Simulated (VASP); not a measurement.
# Au (P6_3/mmc) in VASP: vibrations by perturbation theory with LDA

Aim: the vibrations by perturbation theory of Au with LDA.

All numbers are computed with VASP 6.6.1; they aren't measurements. Logs are shortened: lines on timing, memory, paths and dates and some standing lists are left out, and cuts for length are marked.

**1. The cell of the first run**

It takes space group P6_3/mmc (No. 194, hexagonal). Conventional cell: a = 2.838 Å, b = 2.838 Å, c = 4.749 Å, α = 90.00°, β = 90.00°, γ = 120.00°. Within 3.7 Å of Au (site symmetry -6m2) lie 12 Au at 2.84 to 2.88 Å.

**2. Vibrations by perturbation theory, LDA**

Input file INCAR:

```
SYSTEM = Au
ALGO     = Normal         ! electronic algorithm
EDIFF    = 1E-8           ! SCF threshold, eV
ENCUT    = 520            ! plane-wave cutoff, eV
IBRION   = 8              ! ionic algorithm
ISIF     = 2              ! what is computed and relaxed
ISMEAR   = 1              ! smearing method
LASPH    = .True.         ! aspherical terms in the spheres
LCHARG   = .False.        ! write CHGCAR
LREAL    = .False.        ! projectors in reciprocal space
LWAVE    = .False.        ! write WAVECAR
NELM     = 100            ! most SCF steps
NSW      = 1              ! ionic steps
PREC     = Accurate       ! precision mode
SIGMA    = 0.27211        ! smearing width, eV
```

Input file KPOINTS:

```
k-points
0
Gamma
  15 15 8
  0 0 0
```

Input file POSCAR:

```
Au
1.0
    2.8376669241      0.0000000000      0.0000000000
   -1.4188334621      2.4574916438      0.0000000000
    0.0000000000      0.0000000000      4.7490212880
Au
2
Direct
    0.3333333333      0.6666666667      0.7500000000
    0.6666666667      0.3333333333      0.2500000000
```

Potentials or basis: VASP PAW LDA potentials, release 64 (Au).

Started as:

```bash
cat potpaw_LDA.64/Au/POTCAR > POTCAR
mpirun -np 1 vasp_std > vasp.out
```

OUTCAR:

```text
SYSTEM = Au
   EDIFF = 1E-8
   ENCUT = 520
   IBRION = 8
   ISIF = 2
   ISMEAR = 1
   LASPH = .True.
   LREAL = .False.
   NELM = 100
   NSW = 1
   PREC = Accurate

 ion  position               nearest neighbor table
   1  0.333  0.667  0.750-   2 2.88   2 2.88   2 2.88   2 2.88   2 2.88   2 2.88
   2  0.667  0.333  0.250-   1 2.88   1 2.88   1 2.88   1 2.88   1 2.88   1 2.88

  LATTYP: Found a hexagonal cell.
 ALAT       =     2.8376669241
 C/A-ratio  =     1.6735654377

  Lattice vectors:

 A1 = (   2.8376669241,   0.0000000000,   0.0000000000)
 A2 = (  -1.4188334621,   2.4574916438,   0.0000000000)
 A3 = (   0.0000000000,   0.0000000000,   4.7490212880)

Analysis of symmetry for initial positions (statically):
=====================================================================
 Subroutine PRICEL returns:
 Original cell was already a primitive cell.

 Routine SETGRP: Setting up the symmetry group for a
 hexagonal supercell.

 Subroutine GETGRP returns: Found 24 space group operations
 (whereof 12 operations were pure point group operations)
 out of a pool of 24 trial point group operations.

The static configuration has the point symmetry D_3d.
 The point group associated with its full space group is D_6h.

Analysis of symmetry for dynamics (positions and initial velocities):
=====================================================================
 Subroutine PRICEL returns:
 Original cell was already a primitive cell.

 Routine SETGRP: Setting up the symmetry group for a
 hexagonal supercell.

 Subroutine GETGRP returns: Found 24 space group operations
 (whereof 12 operations were pure point group operations)
 out of a pool of 24 trial point group operations.

The dynamic configuration has the point symmetry D_3d.
 The point group associated with its full space group is D_6h.

 Subroutine INISYM returns: Found 24 space group operations
 (whereof 12 operations are pure point group operations),
 and found     1 'primitive' translations

----------------------------------------------------------------------------------------

                                     Primitive cell

  volume of cell :      33.1175

  direct lattice vectors                    reciprocal lattice vectors
     2.837666924  0.000000000  0.000000000     0.352402176  0.203459491  0.000000000
    -1.418833462  2.457491644  0.000000000     0.000000000  0.406918983  0.000000000
     0.000000000  0.000000000  4.749021288     0.000000000  0.000000000  0.210569703

  length of vectors
     2.837666924  2.837666924  4.749021288     0.406918983  0.406918983  0.210569703

  position of ions in fractional coordinates (direct lattice)
     0.333333333  0.666666667  0.750000000
     0.666666667  0.333333333  0.250000000

  ion indices of the primitive-cell ions
   primitive index   ion index
                 1           1
                 2           2

----------------------------------------------------------------------------------------

 KPOINTS: k-points

Automatic generation of k-mesh.
 Grid dimensions read from file:
 generate k-points for:   15   15    8

 Generating k-lattice:

  Cartesian coordinates                     Fractional coordinates (reciprocal lattice)
     0.023493478  0.013563966  0.000000000     0.066666667  0.000000000  0.000000000
     0.000000000  0.027127932  0.000000000     0.000000000  0.066666667  0.000000000
     0.000000000  0.000000000  0.026321213     0.000000000  0.000000000  0.125000000
[... 97 lines left out ...]

 number of electron      22.0000000 magnetization

 Free energy of the ion-electron system (eV)
  ---------------------------------------------------
  ext. energy  EPLUGINS =         0.00000000
  ---------------------------------------------------
  free energy    TOTEN  =        -8.88366264 eV

  energy without entropy =       -8.88295912  energy(sigma->0) =       -8.88342813

 E-fermi :   9.7829     XC(G=0): -13.1495

 val. band max:        9.7100689952   @ k =   0.2000   0.0667   0.2500
 cond. band min:       9.7843404158   @ k =   0.4000   0.0667   0.5000
 fundamental gap:      0.0742714206
 Fermi energy:         9.7828569344

 k-point     1 :       0.0000    0.0000    0.0000
  band No.  band energies     occupation
      1      -0.4448      2.00000
      2       2.0746      2.00000
      3       4.7405      2.00000
      4       5.0192      2.00000
      5       5.0192      2.00000
      6       5.3559      2.00000
      7       5.3559      2.00000
      8       6.0789      2.00000
      9       6.0789      2.00000
     10       7.5512      2.00000
     11       7.5512      2.00000
     12       8.4607      2.00000
     13      12.6268     -0.00000
     14      24.2885      0.00000
[... 401 lines left out ...]
      2       3.3695      2.00000
      3       3.3934      2.00000
      4       4.8211      2.00000
      5       4.9742      2.00000
      6       5.0868      2.00000
      7       5.6943      2.00000
      8       7.3214      2.00000
      9       7.5015      2.00000
     10       7.6430      2.00000
     11      11.3618     -0.00000
     12      11.6874     -0.00000
     13      15.4933      0.00000
     14      17.1836      0.00000
     15      18.5983      0.00000

 [... further k-points ...]

------------------------ aborting loop because EDIFF is reached ----------------------------------------

  FORCE on cell =-STRESS in cart. coord.  units (eV):
  Direction    XX          YY          ZZ          XY          YZ          ZX
  --------------------------------------------------------------------------------------
  -------------------------------------------------------------------------------------
  Total        0.1569612      0.1569612      0.2328800     -0.0000000     -0.0000000      0.0000000
  in kB        7.5935594      7.5935594     11.2664016     -0.0000000     -0.0000000      0.0000000
  external PRESSURE =       8.8178401 kB  Pullay stress =       0.0000000 kB

 VOLUME and BASIS-vectors are now :
 -----------------------------------------------------------------------------
  energy-cutoff  :      520.00
  volume of cell :       33.12
      direct lattice vectors                 reciprocal lattice vectors
     2.837666924  0.000000000  0.000000000     0.352402176  0.203459491  0.000000000
    -1.418833462  2.457491644  0.000000000     0.000000000  0.406918983  0.000000000
     0.000000000  0.000000000  4.749021288     0.000000000  0.000000000  0.210569703

 POSITION                                       TOTAL-FORCE (eV/Angst)
 -----------------------------------------------------------------------------------
     -0.00000      1.63833      3.56177        -0.000000     -0.000000      0.000000
      1.41883      0.81916      1.18726         0.000000      0.000000      0.000000
 -----------------------------------------------------------------------------------
    total drift:                               -0.000000      0.000000     -0.000000

  FREE ENERGIE OF THE ION-ELECTRON SYSTEM (eV)
  ---------------------------------------------------
  free  energy   TOTEN  =        -8.8836626410 eV

  energy  without entropy=       -8.8829591159  energy(sigma->0) =       -8.88342813

[... ionic steps 2 to 3 ...]

--------------------------------------- Ionic step        4  -------------------------------------------

------------------------ aborting loop because EDIFF is reached ----------------------------------------

[... ionic steps 5 to 5 ...]

--------------------------------------- Ionic step        6  -------------------------------------------

 Free energy of the ion-electron system (eV)
  ---------------------------------------------------
  ---------------------------------------------------
  free energy    TOTEN  =        -0.31483769 eV

  energy without entropy =       -0.31483769

------------------------ aborting loop because EDIFF is reached ----------------------------------------

 INTERNAL STRAIN TENSOR  FOR ION    1  DIRECTION 3   (eV/Angst):
 -----------------------------------------------------------------------------
     0.01065 -0.00000 -0.00000
    -0.00000  0.01065  0.00000
    -0.00000  0.00000 -0.01197

 INTERNAL STRAIN TENSOR FOR ION    2 for displacements in x,y,z  (eV/Angst):
          X           Y           Z          XY          YZ          ZX
  --------------------------------------------------------------------------------
  x    -0.00000     0.00000    -0.00000     0.81785     0.00000     0.00000
  y     0.81785    -0.81785     0.00000     0.00000     0.00000     0.00000
  z    -0.00000    -0.00000     0.00000    -0.00000    -0.00000     0.00000

 SECOND DERIVATIVES (NOT SYMMETRIZED)
 ------------------------------------
               1X          1Y          1Z          2X          2Y          2Z
  1X    -0.547730    0.000000    0.000000    0.547730   -0.000000    0.000000
  1Y     0.000000   -0.547730    0.000000   -0.000000    0.547730    0.000000
  1Z     0.000000    0.000000   -8.440078    0.000000    0.000000    8.440078
  2X     0.547730   -0.000000    0.000000   -0.547730    0.000000    0.000000
  2Y    -0.000000    0.547730    0.000000    0.000000   -0.547730    0.000000
  2Z     0.000000    0.000000    8.440078    0.000000    0.000000   -8.440078

 Eigenvectors and eigenvalues of the dynamical matrix
 ----------------------------------------------------

   1 f  =    4.576604 THz    28.755651 2PiTHz  152.659075 cm-1    18.927305 meV
             X         Y         Z           dx          dy          dz
     -0.000000  1.638328  3.561766     0.000000    0.000000    0.707107
      1.418833  0.819164  1.187255     0.000000    0.000000   -0.707107
[... 16 lines left out ...]
   5 f  =    0.000000 THz     0.000000 2PiTHz    0.000000 cm-1     0.000000 meV
             X         Y         Z           dx          dy          dz
     -0.000000  1.638328  3.561766     0.707107   -0.000495   -0.000099
      1.418833  0.819164  1.187255     0.707107   -0.000495   -0.000099

   6 f/i=    0.000000 THz     0.000000 2PiTHz    0.000001 cm-1     0.000000 meV
             X         Y         Z           dx          dy          dz
     -0.000000  1.638328  3.561766     0.000014   -0.119314    0.696968
      1.418833  0.819164  1.187255     0.000014   -0.119314    0.696968

--------------------------------------------------------------------------------------------------------

 ELASTIC MODULI CONTR FROM IONIC RELAXATION (kBar)
 Direction    XX          YY          ZZ          XY          YZ          ZX
 --------------------------------------------------------------------------------
 XX         -59.0793     59.0793     -0.0000      0.0000     -0.0000      0.0000
 YY          59.0793    -59.0793      0.0000      0.0000     -0.0000      0.0000
 ZZ          -0.0000      0.0000     -0.0000      0.0000      0.0000      0.0000
 XY           0.0000      0.0000      0.0000    -59.0793     -0.0000      0.0000
 YZ          -0.0000     -0.0000      0.0000     -0.0000     -0.0000      0.0000
 ZX           0.0000      0.0000      0.0000      0.0000      0.0000      0.0000
 --------------------------------------------------------------------------------
```

It took 5 min on 1 thread of Intel Xeon Platinum 8488C (Sapphire Rapids), shared host; peak memory 0.6 GiB.

What came out:

```yaml
Highest_phonon_frequency_at_Γ: 153 cm⁻¹
```

Phonon frequencies in cm⁻¹ (negative: imaginary):
```csv
q point,frequencies
"(0.000, 0.000, 0.000)",0 0 0 39 39 153
```

Caveat: spin-orbit coupling is left out, which moves the levels of the heavy elements.
